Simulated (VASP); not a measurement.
# Energy against moment in Dysprosium, part 2 of 3

Aim: the energy of Dysprosium as a function of its total moment. The start is a cell from a database of measured crystal structures.

VASP 6.6.1, plane waves and PAW; the level of theory is named at each step.

Still holding for the runs below: The magnetic state follows from one typed start and may not be the lowest. The k-mesh is coarse for a metal.

So far. Step 3 (Fixed spin moment, fixed moment 0): Energy at zero smearing: -10.27308 eV.

## (4) Fixed spin moment, fixed moment 2.05

This step: PBE, spin-polarised, total moment fixed; plane waves and PAW (Dy) (VASP 6.6.1).

The input, INCAR:

```
SYSTEM = Dy
PREC = Accurate
ENCUT = 410
EDIFF = 1E-06
NELM = 150
ISMEAR = 1
SIGMA = 0.05
LREAL = .FALSE.
ALGO = Normal
GGA = PE
NBANDS = 31
ISPIN = 2
MAGMOM = 1.02 1.02
LASPH = .TRUE.
LMAXMIX = 6
AMIX = 0.2
BMIX = 1E-04
AMIX_MAG = 0.8
BMIX_MAG = 1E-04
LORBIT = 11
LWAVE = .FALSE.
LCHARG = .FALSE.
NUPDOWN = 2.05
```

The input, POSCAR:

```
Dy
1.0
    3.5903000000      0.0000000000      0.0000000000
   -1.7951500000      3.1092910072      0.0000000000
    0.0000000000      0.0000000000      5.6475000000
Dy
2
Direct
    0.6666666667      0.3333333333      0.7500000000
    0.3333333333      0.6666666667      0.2500000000
```

The input, KPOINTS:

```
Automatic mesh
0
Gamma
8 8 5
0 0 0
```

PAW data sets: Dy (PBE family, release 64).

On the command line:

```
$ mpirun -np 1 vasp_std
```

What it wrote:

```text
[... set-up lines as in an earlier step ...]
 entering main loop
       N       E                     dE             d eps       ncg     rms          rms(c)
DAV:   1     0.239607462648E+03    0.23961E+03   -0.11511E+04  5289   0.515E+03
DAV:   2     0.366931439085E+02   -0.20291E+03   -0.18957E+03  5108   0.432E+02
DAV:   3    -0.102228812867E+01   -0.37715E+02   -0.36270E+02  6045   0.137E+02
DAV:   4    -0.740719560025E+01   -0.63849E+01   -0.61673E+01  7264   0.474E+01
DAV:   5    -0.816134368566E+01   -0.75415E+00   -0.70059E+00  7096   0.163E+01    0.116E+01
DAV:   6    -0.864143173537E+01   -0.48009E+00   -0.14432E+00  6936   0.163E+01    0.869E+00
DAV:   7    -0.957285238351E+01   -0.93142E+00   -0.40269E+00  5889   0.334E+01    0.142E+01
DAV:   8    -0.105000923518E+02   -0.92724E+00   -0.12539E+00  6688   0.211E+01    0.112E+01
DAV:   9    -0.114002642044E+02   -0.90017E+00   -0.54319E+00  6195   0.445E+01    0.922E+00
DAV:  10    -0.112338322743E+02    0.16643E+00   -0.33224E-01  6600   0.105E+01    0.835E+00
DAV:  11    -0.110947268469E+02    0.13911E+00   -0.12230E-01  6536   0.727E+00    0.690E+00
DAV:  12    -0.108954266034E+02    0.19930E+00   -0.53669E-01  5742   0.146E+01    0.321E+00
DAV:  13    -0.109007478093E+02   -0.53212E-02   -0.71265E-01  6753   0.661E+00    0.371E+00
DAV:  14    -0.108841284828E+02    0.16619E-01   -0.65556E-02  6337   0.506E+00    0.360E+00
DAV:  15    -0.109245827911E+02   -0.40454E-01   -0.10985E-02  6840   0.151E+00    0.352E+00
DAV:  16    -0.110010929784E+02   -0.76510E-01   -0.20954E-02  5411   0.310E+00    0.328E+00
DAV:  17    -0.110411875333E+02   -0.40095E-01   -0.15964E-01  4875   0.108E+01    0.199E+00
DAV:  18    -0.111160195761E+02   -0.74832E-01   -0.10885E-01  6235   0.801E+00    0.176E+00
DAV:  19    -0.111215456053E+02   -0.55260E-02   -0.24479E-02  6697   0.167E+00    0.175E+00
DAV:  20    -0.111332300159E+02   -0.11684E-01   -0.14416E-02  5962   0.308E+00    0.164E+00
DAV:  21    -0.111304565131E+02    0.27735E-02   -0.62586E-03  6694   0.102E+00    0.137E+00
DAV:  22    -0.111274654673E+02    0.29910E-02   -0.41041E-03  6206   0.135E+00    0.120E+00
DAV:  23    -0.111193910379E+02    0.80744E-02   -0.24150E-02  5763   0.183E+00    0.500E-01
DAV:  24    -0.111259793765E+02   -0.65883E-02   -0.20853E-02  5848   0.168E+00    0.606E-01
DAV:  25    -0.111258408507E+02    0.13853E-03   -0.50850E-03  5935   0.106E+00    0.236E-01
DAV:  26    -0.111259597072E+02   -0.11886E-03   -0.26832E-04  6824   0.195E-01    0.186E-01
DAV:  27    -0.111262203841E+02   -0.26068E-03   -0.36605E-04  6657   0.214E-01    0.149E-01
DAV:  28    -0.111269610703E+02   -0.74069E-03   -0.14549E-03  6227   0.507E-01    0.186E-01
DAV:  29    -0.111267489542E+02    0.21212E-03   -0.13592E-03  5682   0.546E-01    0.754E-02
DAV:  30    -0.111268405835E+02   -0.91629E-04   -0.95073E-05  6182   0.144E-01    0.644E-02
DAV:  31    -0.111268249888E+02    0.15595E-04   -0.29134E-05  5002   0.535E-02    0.446E-02
DAV:  32    -0.111268341404E+02   -0.91516E-05   -0.31157E-06  4005   0.496E-02    0.470E-02
DAV:  33    -0.111268370012E+02   -0.28608E-05   -0.76721E-05  4280   0.797E-02    0.308E-02
DAV:  34    -0.111268413950E+02   -0.43938E-05   -0.77521E-06  3888   0.531E-02    0.183E-02
DAV:  35    -0.111268443253E+02   -0.29303E-05   -0.83373E-06  4307   0.884E-02    0.267E-02
DAV:  36    -0.111268392760E+02    0.50493E-05   -0.24481E-05  3283   0.642E-02    0.154E-02
DAV:  37    -0.111268444710E+02   -0.51951E-05   -0.11223E-05  3508   0.344E-02    0.126E-02
DAV:  38    -0.111268434851E+02    0.98593E-06   -0.10319E-06  3478   0.153E-02
   1 F= -.11126843E+02 E0= -.11126103E+02  d E =-.222182E-02  mag=     2.0500
```

Run time: 95 s. Hardware: 1 MPI rank of Intel Xeon 6975P-C (Granite Rapids), shared host; peak memory 0.22 GiB.

OUTCAR, selected parts (step 4):

```text
 Found     30 irreducible k-points:

   NELECT =      40.0000    total number of electrons

 E-fermi :   3.2948

 spin component 1
 k-point     1 :       0.0000    0.0000    0.0000
  band No.  band energies     occupation
    ...
     16       0.7247      1.00000
     17       0.7247      1.00000
     18       1.7408      1.00227
     19       1.7580      0.87489
     20       1.7580      0.87486
     21       1.8241      0.00679
     22       1.8315     -0.02060
     23       1.8385     -0.03271
     24       1.8385     -0.03271
     25       5.3084      0.00000
    ...

 k-point     2 :       0.1250    0.0000    0.0000
  band No.  band energies     occupation
    ...
     15       0.7019      1.00000
     16       0.7260      1.00000
     17       0.7302      1.00000
     18       1.6996      1.01960
     19       1.7503      0.94620
     20       1.7956      0.30083
     21       1.8059      0.15914
     22       1.8233      0.01078
     23       1.8489     -0.03447
     24       2.1583     -0.00000
    ...

 k-point     3 :       0.2500    0.0000    0.0000
  band No.  band energies     occupation
    ...
     17       0.7471      1.00000
     18       1.6924      1.01368
     19       1.7277      1.03331
     20       1.7464      0.97347
     21       1.7663      0.77210
     22       1.7920      0.35786
     23       1.8579     -0.02809
     24       2.8671      0.00000
     25       3.8523      0.00000
     26       4.2471      0.00000
    ...

 k-point     4 :       0.3750    0.0000    0.0000
  band No.  band energies     occupation
    ...
     17       1.3305      1.00000
     18       1.6872      1.01010
     19       1.6959      1.01636
     20       1.7128      1.03129
     21       1.7432      0.99126
     22       1.7986      0.25528
     23       1.8646     -0.02201
     24       2.7425     -0.00000
     25       3.1105      0.00000
     26       4.1500      0.00000
    ...

  Total        1.4090521      1.4090521      1.6573305      0.0000000      0.0000000     -0.0000000
  in kB       35.8087599     35.8087599     42.1183509      0.0000000      0.0000000     -0.0000000
  external PRESSURE =      37.9119569 kB  Pullay stress =       0.0000000 kB

  FREE ENERGIE OF THE ION-ELECTRON SYSTEM (eV)
  ---------------------------------------------------
  free  energy   TOTEN  =       -11.1268434851 eV

  energy  without entropy=      -11.1246216613  energy(sigma->0) =      -11.12610288

 total charge
# of ion       s       p       d       f       tot
--------------------------------------------------
    1        2.127   5.822   0.489   9.419  17.859
    2        2.127   5.822   0.489   9.419  17.859
--------------------------------------------------
tot          4.255  11.645   0.979  18.838  35.717

 magnetization (x)
# of ion       s       p       d       f       tot
--------------------------------------------------
    1       -0.035  -0.142  -0.421   2.681   2.082
    2       -0.035  -0.142  -0.421   2.681   2.082
--------------------------------------------------
tot         -0.071  -0.285  -0.843   5.363   4.165

[... 10 parts as in an earlier step ...]

[... 9 further parts left out ...]
```

Numbers from this step:

| Property | Result |
| --- | --- |
| electronic cycles | 38 |
| free energy (TOTEN) | -11.13 eV |
| energy at zero smearing | -11.13 eV |
| moment of the cell, from the last line of the log | 2.05 μB |

Spin moment in the PAW sphere by atom:

| atom | spin moment in the PAW sphere (μB) |
| --- | --- |
| Dy1 | 2.08 |
| Dy2 | 2.08 |

Energy at zero smearing: -11.12610 eV.

The run ends at a pressure of 3.79 GPa.

## (5) Fixed spin moment, fixed moment 4.1

Changes to INCAR since step 4:

```diff
@@ -12,3 +12,3 @@
 ISPIN = 2
-MAGMOM = 1.02 1.02
+MAGMOM = 2.05 2.05
 LASPH = .TRUE.
@@ -22,2 +22,2 @@
 LCHARG = .FALSE.
-NUPDOWN = 2.05
+NUPDOWN = 4.1
```

POSCAR is that of step 4.

KPOINTS is that of step 4.

On the command line:

```
$ mpirun -np 1 vasp_std
```

What it wrote:

```text
[... set-up lines as in an earlier step ...]
 entering main loop
       N       E                     dE             d eps       ncg     rms          rms(c)
DAV:   1     0.239622014627E+03    0.23962E+03   -0.11512E+04  5297   0.517E+03
DAV:   2     0.359182863779E+02   -0.20370E+03   -0.19032E+03  5114   0.444E+02
DAV:   3    -0.156165121532E+01   -0.37480E+02   -0.36076E+02  5986   0.137E+02
DAV:   4    -0.821462593242E+01   -0.66530E+01   -0.64292E+01  7263   0.479E+01
[...]
DAV:  26    -0.128282175975E+02   -0.13268E-05   -0.39421E-06  4269   0.844E-02    0.371E-02
DAV:  27    -0.128282195354E+02   -0.19380E-05   -0.14298E-05  4800   0.100E-01    0.193E-02
DAV:  28    -0.128282189620E+02    0.57347E-06   -0.42979E-06  3724   0.579E-02
   1 F= -.12828219E+02 E0= -.12827340E+02  d E =-.263665E-02  mag=     4.1000
```

It took 76 s on 1 MPI rank; peak memory 0.22 GiB.

From OUTCAR (step 5):

```text
  Total        2.1721075      2.1721075      1.9086013      0.0000000      0.0000000      0.0000000
  in kB       55.2005689     55.2005689     48.5039892      0.0000000      0.0000000      0.0000000
  external PRESSURE =      52.9683757 kB  Pullay stress =       0.0000000 kB

 POSITION                                       TOTAL-FORCE (eV/Angst)
 -----------------------------------------------------------------------------------
      1.79515      1.03643      4.23562        -0.000000     -0.000000      0.000000
     -0.00000      2.07286      1.41187         0.000000      0.000000      0.000000
 -----------------------------------------------------------------------------------
    total drift:                               -0.000000      0.000000     -0.000000

  FREE ENERGIE OF THE ION-ELECTRON SYSTEM (eV)
  ---------------------------------------------------
  free  energy   TOTEN  =       -12.8282189620 eV

  energy  without entropy=      -12.8255823123  energy(sigma->0) =      -12.82734008

 magnetization (x)
# of ion       s       p       d       f       tot
--------------------------------------------------
    1       -0.033  -0.149  -0.403   3.626   3.041
    2       -0.033  -0.149  -0.403   3.626   3.041
--------------------------------------------------
tot         -0.066  -0.298  -0.806   7.251   6.081

[... 2 parts as in an earlier step ...]

[... 1 further part left out ...]
[key lines of the parts left out:]
E-fermi :   3.4054
```

Energy at zero smearing: -12.82734 eV.

The run ends at a pressure of 5.30 GPa.

## (6) Fixed spin moment, fixed moment 6.15

Changes to INCAR since step 5:

```diff
@@ -12,3 +12,3 @@
 ISPIN = 2
-MAGMOM = 2.05 2.05
+MAGMOM = 3.08 3.08
 LASPH = .TRUE.
@@ -22,2 +22,2 @@
 LCHARG = .FALSE.
-NUPDOWN = 4.1
+NUPDOWN = 6.15
```

POSCAR is that of step 5.

KPOINTS is that of step 5.

On the command line:

```
$ mpirun -np 1 vasp_std
```

What it wrote:

```text
[... set-up lines as in an earlier step ...]
 entering main loop
       N       E                     dE             d eps       ncg     rms          rms(c)
DAV:   1     0.241588354336E+03    0.24159E+03   -0.11480E+04  5306   0.518E+03
DAV:   2     0.349522241543E+02   -0.20664E+03   -0.19304E+03  5057   0.463E+02
DAV:   3    -0.286266916590E+01   -0.37815E+02   -0.36293E+02  6007   0.137E+02
DAV:   4    -0.954584971057E+01   -0.66832E+01   -0.64682E+01  7284   0.481E+01
[...]
DAV:  33    -0.145804008434E+02   -0.23360E-04   -0.82843E-05  6841   0.309E-01    0.130E-01
DAV:  34    -0.145804039740E+02   -0.31306E-05   -0.30008E-05  6811   0.105E-01    0.202E-01
DAV:  35    -0.145804044509E+02   -0.47690E-06   -0.68662E-06  5674   0.178E-02
   1 F= -.14580404E+02 E0= -.14580329E+02  d E =-.225721E-03  mag=     6.1500
```

Elapsed: 97 s, on 1 MPI rank; peak memory 0.22 GiB.

OUTCAR, selected parts (step 6):

```text
  Total        1.8765435      1.8765435      1.4533422      0.0000000     -0.0000000      0.0000000
  in kB       47.6892907     47.6892907     36.9343200      0.0000000     -0.0000000      0.0000000
  external PRESSURE =      44.1043004 kB  Pullay stress =       0.0000000 kB

  FREE ENERGIE OF THE ION-ELECTRON SYSTEM (eV)
  ---------------------------------------------------
  free  energy   TOTEN  =       -14.5804044509 eV

  energy  without entropy=      -14.5801787295  energy(sigma->0) =      -14.58032921

 magnetization (x)
# of ion       s       p       d       f       tot
--------------------------------------------------
    1       -0.017  -0.146  -0.360   4.426   3.903
    2       -0.017  -0.146  -0.360   4.426   3.903
--------------------------------------------------
tot         -0.035  -0.292  -0.719   8.852   7.806

[... 3 parts as in an earlier step ...]

[... 1 further part left out ...]
[key lines of the parts left out:]
E-fermi :   3.2783
```

Energy at zero smearing: -14.58033 eV.

The run ends at a pressure of 4.41 GPa.

## (7) Fixed spin moment, fixed moment 8.21

Changes to INCAR since step 6:

```diff
@@ -12,3 +12,3 @@
 ISPIN = 2
-MAGMOM = 3.08 3.08
+MAGMOM = 4.11 4.11
 LASPH = .TRUE.
@@ -22,2 +22,2 @@
 LCHARG = .FALSE.
-NUPDOWN = 6.15
+NUPDOWN = 8.21
```

POSCAR is that of step 6.

KPOINTS is that of step 6.

On the command line:

```
$ mpirun -np 1 vasp_std
```

What it wrote:

```text
[... set-up lines as in an earlier step ...]
 entering main loop
       N       E                     dE             d eps       ncg     rms          rms(c)
DAV:   1     0.246575785473E+03    0.24658E+03   -0.11543E+04  5306   0.522E+03
DAV:   2     0.345584781396E+02   -0.21202E+03   -0.19744E+03  5026   0.487E+02
DAV:   3    -0.437114580565E+01   -0.38930E+02   -0.37231E+02  5963   0.139E+02
DAV:   4    -0.112218437325E+02   -0.68507E+01   -0.66120E+01  7289   0.490E+01
[...]
DAV:  20    -0.155032771508E+02    0.16669E-05   -0.30956E-05  6832   0.146E-01    0.618E-02
DAV:  21    -0.155032732495E+02    0.39013E-05   -0.95626E-06  5860   0.931E-02    0.335E-02
DAV:  22    -0.155032723770E+02    0.87244E-06   -0.49763E-06  4544   0.572E-02
   1 F= -.15503272E+02 E0= -.15503038E+02  d E =-.703059E-03  mag=     8.2100
```

It took 62 s on 1 MPI rank; peak memory 0.22 GiB.

From OUTCAR (step 7):

```text
  Total        0.2418833      0.2418833      1.1270668      0.0000000      0.0000000      0.0000000
  in kB        6.1470698      6.1470698     28.6425645      0.0000000      0.0000000      0.0000000
  external PRESSURE =      13.6455681 kB  Pullay stress =       0.0000000 kB

 POSITION                                       TOTAL-FORCE (eV/Angst)
 -----------------------------------------------------------------------------------
      1.79515      1.03643      4.23562        -0.000000      0.000000      0.000000
     -0.00000      2.07286      1.41187         0.000000     -0.000000      0.000000
 -----------------------------------------------------------------------------------
    total drift:                               -0.000000      0.000000     -0.000000

  FREE ENERGIE OF THE ION-ELECTRON SYSTEM (eV)
  ---------------------------------------------------
  free  energy   TOTEN  =       -15.5032723770 eV

  energy  without entropy=      -15.5025693177  energy(sigma->0) =      -15.50303802

 magnetization (x)
# of ion       s       p       d       f       tot
--------------------------------------------------
    1        0.005  -0.089  -0.112   4.524   4.328
    2        0.005  -0.089  -0.112   4.524   4.328
--------------------------------------------------
tot          0.010  -0.178  -0.225   9.049   8.656

[... 2 parts as in an earlier step ...]

[... 1 further part left out ...]
[key lines of the parts left out:]
E-fermi :   3.0472
```

Spin moment in the PAW sphere by atom:

| atom | spin moment in the PAW sphere (μB) |
| --- | --- |
| Dy1 | 4.33 |
| Dy2 | 4.33 |

Energy at zero smearing: -15.50304 eV.

The run ends at a pressure of 1.36 GPa.

## (8) Fixed spin moment, fixed moment 10.26

Changes to INCAR since step 7:

```diff
@@ -12,3 +12,3 @@
 ISPIN = 2
-MAGMOM = 4.11 4.11
+MAGMOM = 5.13 5.13
 LASPH = .TRUE.
@@ -22,2 +22,2 @@
 LCHARG = .FALSE.
-NUPDOWN = 8.21
+NUPDOWN = 10.26
```

POSCAR is that of step 7.

KPOINTS is that of step 7.

On the command line:

```
$ mpirun -np 1 vasp_std
```

What it wrote:

```text
[... set-up lines as in an earlier step ...]
 entering main loop
       N       E                     dE             d eps       ncg     rms          rms(c)
DAV:   1     0.252886208436E+03    0.25289E+03   -0.11780E+04  5329   0.527E+03
DAV:   2     0.345988300296E+02   -0.21829E+03   -0.20412E+03  5012   0.510E+02
DAV:   3    -0.563789594656E+01   -0.40237E+02   -0.38666E+02  5946   0.142E+02
DAV:   4    -0.125924942233E+02   -0.69546E+01   -0.67705E+01  7342   0.499E+01
[...]
DAV:  17    -0.156481897647E+02   -0.15452E-04   -0.10174E-04  7000   0.149E-01    0.381E-01
DAV:  18    -0.156481941855E+02   -0.44208E-05   -0.31780E-05  6856   0.656E-02    0.279E-01
DAV:  19    -0.156481939278E+02    0.25771E-06   -0.43922E-06  3544   0.279E-02
   1 F= -.15648194E+02 E0= -.15648160E+02  d E =-.102512E-03  mag=    10.2600
```

It took 51 s on 1 MPI rank; peak memory 0.22 GiB.

(Continued in part 3 of 3.)

[Lines on the potential files, build, host, timing and source positions are cut from VASP's logs without a mark.]

[Logs are printed without paths, hosts, clocks, repeated set-up lines and the standing remarks that a program may print on its own settings, such as how far it seeks lower states.]

[Hosts, paths, dates, database ids (printed as entryN), source tags and the programs' standing remarks are cut or masked in the printed files.]

[Runs that stopped without an error message from VASP are left out.]

[In band tables of VASP the shares of atoms and orbitals are scaled to a sum of 1 inside the atoms' spheres.]
